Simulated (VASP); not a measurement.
# Ag3Pt4 in VASP: a series of runs, part 2 of 2

VASP 6.6.1. Earlier steps stand in the parts before.

**3. Work function, PBE**

File INCAR:

```
PREC = Accurate
ENCUT = 520
EDIFF = 1E-6
ISMEAR = -1
SIGMA = 0.05
LREAL = False
LASPH = True
NELM = 60
ALGO = Fast
ISIF = 2
LWAVE = False
LCHARG = True
LDIPOL = True
IDIPOL = 3
DIPOL = 0.5 0.5 0.500
GGA = PE
LELF = True
LVHAR = True
LVACPOTAV = True
```

File KPOINTS:

```
Automatic mesh
0
Gamma
  8 8 1
```

File POSCAR:

```
Ag3Pt4
1.0
    2.7953457527      0.0000000000      0.0000000000
   -1.3976728764      2.4208404343      0.0000000000
    0.0000000000      0.0000000000     29.2394945589
Pt Ag
4 3
Direct
    0.3333333333      0.6666666667      0.2565023819
    0.0000000000      0.0000000000      0.4188341273
    0.6666666667      0.3333333333      0.5811658727
    0.3333333333      0.6666666667      0.7434976181
    0.6666666667      0.3333333333      0.3376682546
    0.3333333333      0.6666666667      0.5000000000
    0.0000000000      0.0000000000      0.6623317454
```

Potentials or basis: VASP PAW PBE potentials, release 64 (Pt, Ag).

On the command line:

```sh
> cat potpaw_PBE.64/Pt/POTCAR potpaw_PBE.64/Ag/POTCAR > POTCAR
> mpirun -np 1 vasp_std > vasp.out
```

OUTCAR:

```text
PREC = Accurate
   ENCUT = 520
   EDIFF = 1E-6
   ISMEAR = -1
   LREAL = False
   LASPH = True
   NELM = 60
   ISIF = 2
   GGA = PE

 ion  position               nearest neighbor table
   1  0.333  0.667  0.257-   5 2.87   5 2.87   5 2.87
   2  0.000  0.000  0.419-   6 2.87   5 2.87   6 2.87   5 2.87   6 2.87   5 2.87
   3  0.667  0.333  0.581-   6 2.87   7 2.87   6 2.87   7 2.87   7 2.87   6 2.87
   4  0.333  0.667  0.743-   7 2.87   7 2.87   7 2.87
   5  0.667  0.333  0.338-   1 2.87   2 2.87   1 2.87   2 2.87   2 2.87   1 2.87
   6  0.333  0.667  0.500-   3 2.87   2 2.87   3 2.87   2 2.87   2 2.87   3 2.87
   7  0.000  0.000  0.662-   4 2.87   3 2.87   4 2.87   3 2.87   4 2.87   3 2.87

  LATTYP: Found a hexagonal cell.
 ALAT       =     2.7953457527
 C/A-ratio  =    10.4600636721

  Lattice vectors:

 A1 = (   2.7953457527,   0.0000000000,   0.0000000000)
 A2 = (  -1.3976728764,   2.4208404343,   0.0000000000)
 A3 = (   0.0000000000,   0.0000000000,  29.2394945589)

Analysis of symmetry for initial positions (statically):
=====================================================================
 Subroutine PRICEL returns:
 Original cell was already a primitive cell.

 Routine SETGRP: Setting up the symmetry group for a
 hexagonal supercell.

 Subroutine GETGRP returns: Found 12 space group operations
 (whereof  6 operations were pure point group operations)
 out of a pool of 24 trial point group operations.

The static configuration has the point symmetry C_3v.
 The point group associated with its full space group is D_3d.

Analysis of symmetry for dynamics (positions and initial velocities):
=====================================================================
 Subroutine PRICEL returns:
 Original cell was already a primitive cell.

 Routine SETGRP: Setting up the symmetry group for a
 hexagonal supercell.

 Subroutine GETGRP returns: Found 12 space group operations
 (whereof  6 operations were pure point group operations)
 out of a pool of 24 trial point group operations.

The dynamic configuration has the point symmetry C_3v.
 The point group associated with its full space group is D_3d.

 Subroutine INISYM returns: Found 12 space group operations
 (whereof  6 operations are pure point group operations),
 and found     1 'primitive' translations

----------------------------------------------------------------------------------------

                                     Primitive cell

  volume of cell :     197.8662

  direct lattice vectors                    reciprocal lattice vectors
     2.795345753  0.000000000  0.000000000     0.357737500  0.206539842  0.000000000
    -1.397672876  2.420840434  0.000000000     0.000000000  0.413079683  0.000000000
     0.000000000  0.000000000 29.239494559     0.000000000  0.000000000  0.034200318

  length of vectors
     2.795345753  2.795345753 29.239494559     0.413079683  0.413079683  0.034200318

  position of ions in fractional coordinates (direct lattice)
     0.333333333  0.666666667  0.256502382
     0.000000000  0.000000000  0.418834127
     0.666666667  0.333333333  0.581165873
     0.333333333  0.666666667  0.743497618
     0.666666667  0.333333333  0.337668255
     0.333333333  0.666666667  0.500000000
     0.000000000  0.000000000  0.662331745

  ion indices of the primitive-cell ions
   primitive index   ion index
                 1           1
                 2           2
                 3           3
[... 44 lines left out ...]
   number of dos      NEDOS =    301   number of ions     NIONS =      7
   total plane-waves  NPLWV = 129024
   dimension x,y,z NGX =    24 NGY =   24 NGZ =  224
   dimension x,y,z NGXF=    48 NGYF=   48 NGZF=  448
   ions per type =               4   3
   NGX,Y,Z   is equivalent  to a cutoff of  14.27, 14.27, 12.74 a.u.
   NGXF,Y,Z  is equivalent  to a cutoff of  28.55, 28.55, 25.47 a.u.
 SYSTEM =  unknown system
   PREC   = accura    normal or accurate (medium, high low for compatibility)
   ISTART =      0    job   : 0-new  1-cont  2-samecut
   ICHARG =      2    charge: 1-file 2-atom 10-const
   ISPIN  =      1    spin polarized calculation?
   LNONCOLLINEAR =      F non collinear calculations
   LSORBIT =      F    spin-orbit coupling
   LASPH  =      T    aspherical Exc in radial PAW
   ENCUT  =  520.0 eV  38.22 Ry    6.18 a.u.   5.20  5.20 54.37*2*pi/ulx,y,z
   NELM   =     60;   NELMIN=  2; NELMDL= -5     # of ELM steps
   EDIFF  = 0.1E-05   stopping-criterion for ELM
   LREAL  =      F    real-space projection
   EDIFFG = 0.1E-04   stopping-criterion for IOM
   NSW    =      0    number of steps for IOM
   IBRION =     -1    ionic relax: 0-MD 1-quasi-New 2-CG
   NFREE  =      0    steps in history (QN), initial steepest desc. (CG)
   ISIF   =      2    stress and relaxation
   ISYM   =      2    0-nonsym 1-usesym 2-fastsym
   POTIM  = 0.5000    time-step for ionic-motion
   TEBEG  =    0.0;   TEEND  =   0.0 temperature during run
   PSTRESS=    0.0 pullay stress
   NELECT =      73.0000    total number of electrons
   NUPDOWN=      -1.0000    fix difference up-down
   EMIN   =  10.00;   EMAX   =-10.00  energy-range for DOS
   EFERMI =   0.00;   METHOD = LEGACY
   ISMEAR =    -1;   SIGMA  =   0.05  broadening in eV -4-tet -1-fermi 0-gaus
   EFERMI_NEDOS =   21; number of points for ismear=-14 and -15
   IALGO  =     68    algorithm
   IMIX   =      4    mixing-type and parameters
     AMIX     =   0.40;   BMIX     =  1.00
     AMIX_MAG =   1.60;   BMIX_MAG =  1.00
  volume/ion in A,a.u.               =      28.27       190.75
  Fermi-wavevector in a.u.,A,eV,Ry     =   1.174155  2.218830 18.757521  1.378639
  Thomas-Fermi vector in A             =   2.310556
   LORBIT       =      0    0 simple, 1 ext, 2 COOP (PROOUT), +10 PAW based schemes
   GGA     = PE    functional components
   LHFCALC =     F    Hartree Fock is set to
   AEXX    =    0.0000 exact exchange contribution
   IVDW    =     0    specifies the selected vdW correction
   LEPSILON=     F    determine dielectric tensor
   LRPA    =     F    only Hartree local field effects (RPA)
 non-spin polarized calculation
 RMM-DIIS sequential band-by-band and
  energy-cutoff  :      520.00
  volume of cell :      197.87
 maximum number of plane-waves:      5365
 NGX is ok and might be reduce to    24
   NGX = 11   NGY = 11   NGZ =109

 number of electron      73.0000009 magnetization

 dipolmoment           0.000000      0.000000     -0.000000 electrons x Angstroem

 Free energy of the ion-electron system (eV)
  ---------------------------------------------------
  ext. energy  EPLUGINS =         0.00000000
  ---------------------------------------------------
  free energy    TOTEN  =       -31.76741298 eV

  energy without entropy =      -31.71489820  energy(sigma->0) =      -31.74115559

 E-fermi :   2.8314     XC(G=0):  -7.8840

 val. band max:        2.8307899983   @ k =   0.2500   0.1250   0.0000
 cond. band min:       2.8503808140   @ k =   0.2500   0.1250   0.0000
 fundamental gap:      0.0195908157
 Fermi energy:         2.8313599665

 k-point     1 :       0.0000    0.0000    0.0000
  band No.  band energies     occupation
      1      -5.6192      2.00000
      2      -5.1774      2.00000
      3      -4.5065      2.00000
      4      -4.3395      2.00000
      5      -3.5197      2.00000
      6      -3.3499      2.00000
[... 449 lines left out ...]
     42       8.4498      0.00000
     43       8.5932      0.00000

------------------------ aborting loop because EDIFF is reached ----------------------------------------

  FORCE on cell =-STRESS in cart. coord.  units (eV):
  Direction    XX          YY          ZZ          XY          YZ          ZX
  --------------------------------------------------------------------------------------
  -------------------------------------------------------------------------------------
  Total       -1.6395699     -1.6395699      1.5892384      0.0000000      0.0000000      0.0000000
  in kB      -13.2760525    -13.2760525     12.8685044      0.0000000      0.0000000      0.0000000
  external PRESSURE =      -4.5612002 kB  Pullay stress =       0.0000000 kB

 VOLUME and BASIS-vectors are now :
 -----------------------------------------------------------------------------
  energy-cutoff  :      520.00
  volume of cell :      197.87
      direct lattice vectors                 reciprocal lattice vectors
     2.795345753  0.000000000  0.000000000     0.357737500  0.206539842  0.000000000
    -1.397672876  2.420840434  0.000000000     0.000000000  0.413079683  0.000000000
     0.000000000  0.000000000 29.239494559     0.000000000  0.000000000  0.034200318

 POSITION                                       TOTAL-FORCE (eV/Angst)
 -----------------------------------------------------------------------------------
     -0.00000      1.61389      7.50000         0.000000      0.000000     -0.076354
      0.00000      0.00000     12.24650        -0.000000      0.000000      0.040491
      1.39767      0.80695     16.99300         0.000000     -0.000000     -0.040491
     -0.00000      1.61389     21.73949         0.000000     -0.000000      0.076354
      1.39767      0.80695      9.87325        -0.000000     -0.000000     -0.081260
     -0.00000      1.61389     14.61975         0.000000     -0.000000     -0.000000
      0.00000      0.00000     19.36625         0.000000     -0.000000      0.081260
 -----------------------------------------------------------------------------------
    total drift:                                0.000000     -0.000000     -0.000000

  FREE ENERGIE OF THE ION-ELECTRON SYSTEM (eV)
  ---------------------------------------------------
  free  energy   TOTEN  =       -31.7674129762 eV

  energy  without entropy=      -31.7148982029  energy(sigma->0) =      -31.74115559

 vacuum level on the upper side and lower side of the slab         8.562         8.562
```

Wall time 93 s (1 thread of Intel Xeon 6975P-C (Granite Rapids), shared host); peak memory 0.39 GiB.

Results:

* Free energy: -31.7674 eV
* Largest force: 0.081 eV/Å
* Band gap on the k mesh: none (metal or under the smearing width)
* Work function of the upper face: 5.73 eV
* Work function of the lower face: 5.73 eV

Forces in eV/Å, atoms in the order of the input:
```
Pt   0.000  0.000 -0.076
Pt   0.000  0.000  0.040
Pt   0.000  0.000 -0.040
Pt   0.000  0.000  0.076
Ag   0.000  0.000 -0.081
Ag   0.000  0.000  0.000
Ag   0.000  0.000  0.081
```
